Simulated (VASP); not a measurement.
# Gap, carriers and strain in BAs, part 3 of 3

The runs below take BAs at its given cell and follow the band edges through several levels. The start is a cell from a database of measured crystal structures.

VASP 6.6.1, plane waves and PAW; the level of theory is named at each step.

So far. Step 14 (Bands of the strained cell, strain along x -0.5 %): The path shows an indirect gap of 1.09 eV (valence top at Γ, conduction bottom between Γ and Z). The least direct gap is 3.22 eV. Step 18 (Orbitals for bands with HSE06): At this level the gap is 1.27 eV on the k-mesh of the self-consistent run, which can miss the band edges.

**19. Bands with HSE06**

This step: HSE06; plane waves and PAW (B, As) (VASP 6.6.1).

A quarter of screened exact exchange corrects much of the semilocal gap error; its cost forces a coarser mesh.

INCAR reads:

```
SYSTEM = BAs
PREC = Accurate
ENCUT = 420
EDIFF = 1E-06
NELM = 100
ISMEAR = 0
SIGMA = 0.02
LREAL = .FALSE.
ALGO = Normal
LHFCALC = .TRUE.
AEXX = 0.25
GGA = PE
HFSCREEN = 0.2
LASPH = .TRUE.
NBANDS = 10
PRECFOCK = Fast
LORBIT = 11
LWAVE = .FALSE.
LCHARG = .FALSE.
KPAR = 4
ISIF = 2
```

POSCAR reads:

```
BAs
1.0
    0.0000000000      2.3885000000      2.3885000000
    2.3885000000      0.0000000000      2.3885000000
    2.3885000000      2.3885000000      0.0000000000
B As
1 1
Direct
    0.0000000000      0.0000000000      0.0000000000
    0.2500000000      0.2500000000      0.2500000000
```

KPOINTS reads:

```
Automatic mesh
0
Gamma
6 6 6
0 0 0
```

KPOINTS_OPT reads:

```
Line mode
8
Line-mode
Reciprocal
  0.00000000   0.00000000   0.00000000 GAMMA
  0.50000000   0.00000000   0.50000000 X

  0.50000000   0.00000000   0.50000000 X
  0.50000000   0.25000000   0.75000000 W

  0.50000000   0.25000000   0.75000000 W
  0.37500000   0.37500000   0.75000000 K

  0.37500000   0.37500000   0.75000000 K
  0.00000000   0.00000000   0.00000000 GAMMA

  0.00000000   0.00000000   0.00000000 GAMMA
  0.50000000   0.50000000   0.50000000 L

  0.50000000   0.50000000   0.50000000 L
  0.62500000   0.25000000   0.62500000 U

  0.62500000   0.25000000   0.62500000 U
  0.50000000   0.25000000   0.75000000 W

  0.50000000   0.25000000   0.75000000 W
  0.50000000   0.50000000   0.50000000 L

  0.50000000   0.50000000   0.50000000 L
  0.37500000   0.37500000   0.75000000 K

  0.62500000   0.25000000   0.62500000 U
  0.50000000   0.00000000   0.50000000 X
```

Potentials, in the order of the species: B and As (PBE family, release 64).

The WAVECAR or CHGCAR of an earlier step is read.

Command:

```bash
> mpirun -np 4 vasp_std
```

Wall time 71 s (4 MPI ranks of Intel Xeon 6975P-C (Granite Rapids), shared host); peak memory 0.97 GiB; 4.7 min of CPU time.

The PAW data sets were made with PBE, which is usual practice but a small mismatch for other functionals.

This step gave:

* electronic steps: 9
* free energy (TOTEN): -13.27 eV
* Fermi energy: 5.876 eV
* pressure: -0.5720 GPa
* least gap on mesh and path: 1.876 eV
* least direct gap on mesh and path: 4.131 eV
* conduction bottom at k: 0.4286, 0, 0.4286

The electronic bands at the labelled points (eV, zero at the valence-band top; v1 is the highest filled band, c1 the lowest empty one):

| point | v3 | v2 | v1 | c1 | c2 | c3 | c4 |
| --- | --- | --- | --- | --- | --- | --- | --- |
| Γ | 0.00 | 0.00 | 0.00 | 4.13 | 4.13 | 4.13 | 5.90 |
| 0.43 of the way | -3.60 | -2.49 | -2.49 | 2.63 | 6.12 | 7.76 | 7.76 |
| X | -9.49 | -4.47 | -4.47 | 2.10 | 2.16 | 12.96 | 12.96 |
| 0.43 of the way | -9.33 | -5.08 | -4.99 | 3.28 | 3.43 | 11.51 | 11.86 |
| W | -8.99 | -5.97 | -5.66 | 6.19 | 7.18 | 7.70 | 8.18 |
| 0.57 of the way | -9.03 | -6.36 | -4.49 | 3.85 | 6.65 | 9.48 | 10.04 |
| K | -9.07 | -6.49 | -3.81 | 2.78 | 6.57 | 10.59 | 11.16 |
| 0.43 of the way | -6.41 | -4.76 | -1.61 | 4.80 | 6.44 | 7.29 | 8.26 |
| Γ | 0.00 | 0.00 | 0.00 | 4.13 | 4.13 | 4.13 | 5.90 |
| 0.43 of the way | -4.46 | -1.03 | -1.03 | 4.08 | 5.42 | 5.42 | 8.67 |
| L | -9.70 | -1.99 | -1.99 | 3.58 | 5.71 | 5.71 | 10.04 |
| 0.43 of the way | -9.39 | -4.10 | -2.63 | 4.05 | 6.46 | 7.11 | 10.41 |
| U | -9.07 | -6.49 | -3.81 | 2.78 | 6.57 | 10.59 | 11.16 |
| 0.43 of the way | -9.03 | -6.36 | -4.49 | 3.85 | 6.65 | 9.48 | 10.04 |
| W | -8.99 | -5.97 | -5.66 | 6.19 | 7.18 | 7.70 | 8.18 |
| 0.43 of the way | -9.05 | -5.43 | -3.70 | 5.02 | 5.88 | 9.02 | 10.44 |
| L | -9.70 | -1.99 | -1.99 | 3.58 | 5.71 | 5.71 | 10.04 |
| 0.43 of the way | -9.39 | -4.10 | -2.63 | 4.05 | 6.46 | 7.11 | 10.41 |
| K | -9.07 | -6.49 | -3.81 | 2.78 | 6.57 | 10.59 | 11.16 |
| jump to U | -9.07 | -6.49 | -3.81 | 2.78 | 6.57 | 10.59 | 11.16 |
| 0.43 of the way | -9.34 | -5.55 | -4.25 | 2.34 | 3.96 | 12.01 | 12.18 |
| X | -9.49 | -4.47 | -4.47 | 2.10 | 2.16 | 12.96 | 12.96 |

Of the projections kept (B, As), the largest for each band there; the rest of the weight can lie on other orbitals:

| point | v3 | v2 | v1 | c1 | c2 | c3 | c4 |
| --- | --- | --- | --- | --- | --- | --- | --- |
| Γ | As 0.53 | As 0.53 | As 0.53 | As 0.67 | As 0.67 | As 0.67 | B 0.57 |
| X | B 0.59 | As 0.58 | As 0.58 | As 0.51 | As 0.64 | B 0.54 | B 0.54 |
| W | B 0.63 | As 0.65 | As 0.55 | B 0.68 | B 0.65 | As 1.00 | As 0.65 |
| K | B 0.59 | As 0.61 | As 0.58 | As 0.57 | B 0.53 | As 0.52 | As 0.51 |
| Γ | As 0.53 | As 0.53 | As 0.53 | As 0.67 | As 0.67 | As 0.67 | B 0.57 |
| L | As 0.52 | As 0.56 | As 0.56 | As 0.51 | As 0.66 | As 0.66 | B 0.74 |

At this level the gap is 1.88 eV.

**20. Results**

| Item | Value |
| --- | --- |
| gap, PBE | 1.17 eV |
| gap with spin-orbit coupling | 1.11 eV |
| gap, HSE06 without spin-orbit coupling | 1.88 eV |
| electron masses, over edge bands and x, y, z, with spin-orbit coupling | 0.19 to 1.1 electron masses |
| hole masses, over edge bands and x, y, z, with spin-orbit coupling | 0.23 to 0.24 electron masses |
| mean electronic dielectric constant | 9.75 |

In this F-43m structure, which need not be the stable phase, the PBE gap is 1.17 eV and indirect; the smallest direct gap is 3.27 eV. Spin-orbit coupling changes the gap by -0.06 eV. HSE06, on a coarser mesh, gives 1.88 eV, 0.70 eV more. The two step lengths give masses within 38 % of each other, so some bands are far from parabolic or cross near the edge, and a single mass describes them poorly. The strain series leaves spin-orbit coupling out, which changes how the degenerate top splits under uniaxial strain, so those slopes would differ with it. Stretching all axes by 0.5 % moves the gap by +15 meV. Where a small direct gap sets a mass, a semilocal functional that makes the gap too small makes the mass too light; phonons, excitons and temperature are left out.

Computed beside measured:

| quantity | measured | PBE | PBE, spin-orbit coupling | HSE06 |
| --- | --- | --- | --- | --- |
| band gap (direct gap) (eV) | 4.12 | 3.27 (-0.85 eV) | 3.07 (-1.05 eV) | 4.13 (+0.01 eV) |

Cost of the run behind each value, in core time: PBE 24 s, PBE, spin-orbit coupling 58 s, HSE06 4.7 min.

Measured values from arxiv:1911.04914 (2019).

How well it matches: For the band gap, of the levels listed nearest comes HSE06 (+0.01 eV, good agreement) and farthest PBE, spin-orbit coupling (-1.05 eV, a clear miss). An optical gap can lie under the band gap by the exciton's binding. Zero-point and thermal motion shift the measured gap.

[Lines on the potential files, build, host, timing and source positions are cut from VASP's logs without a mark.]

[Logs are printed without paths, hosts, clocks, repeated set-up lines and the standing remarks that a program may print on its own settings, such as how far it seeks lower states.]

[Hosts, paths, dates, database ids (printed as entryN), source tags and the programs' standing remarks are cut or masked in the printed files.]

[In band tables of VASP the shares of atoms and orbitals are scaled to a sum of 1 inside the atoms' spheres.]
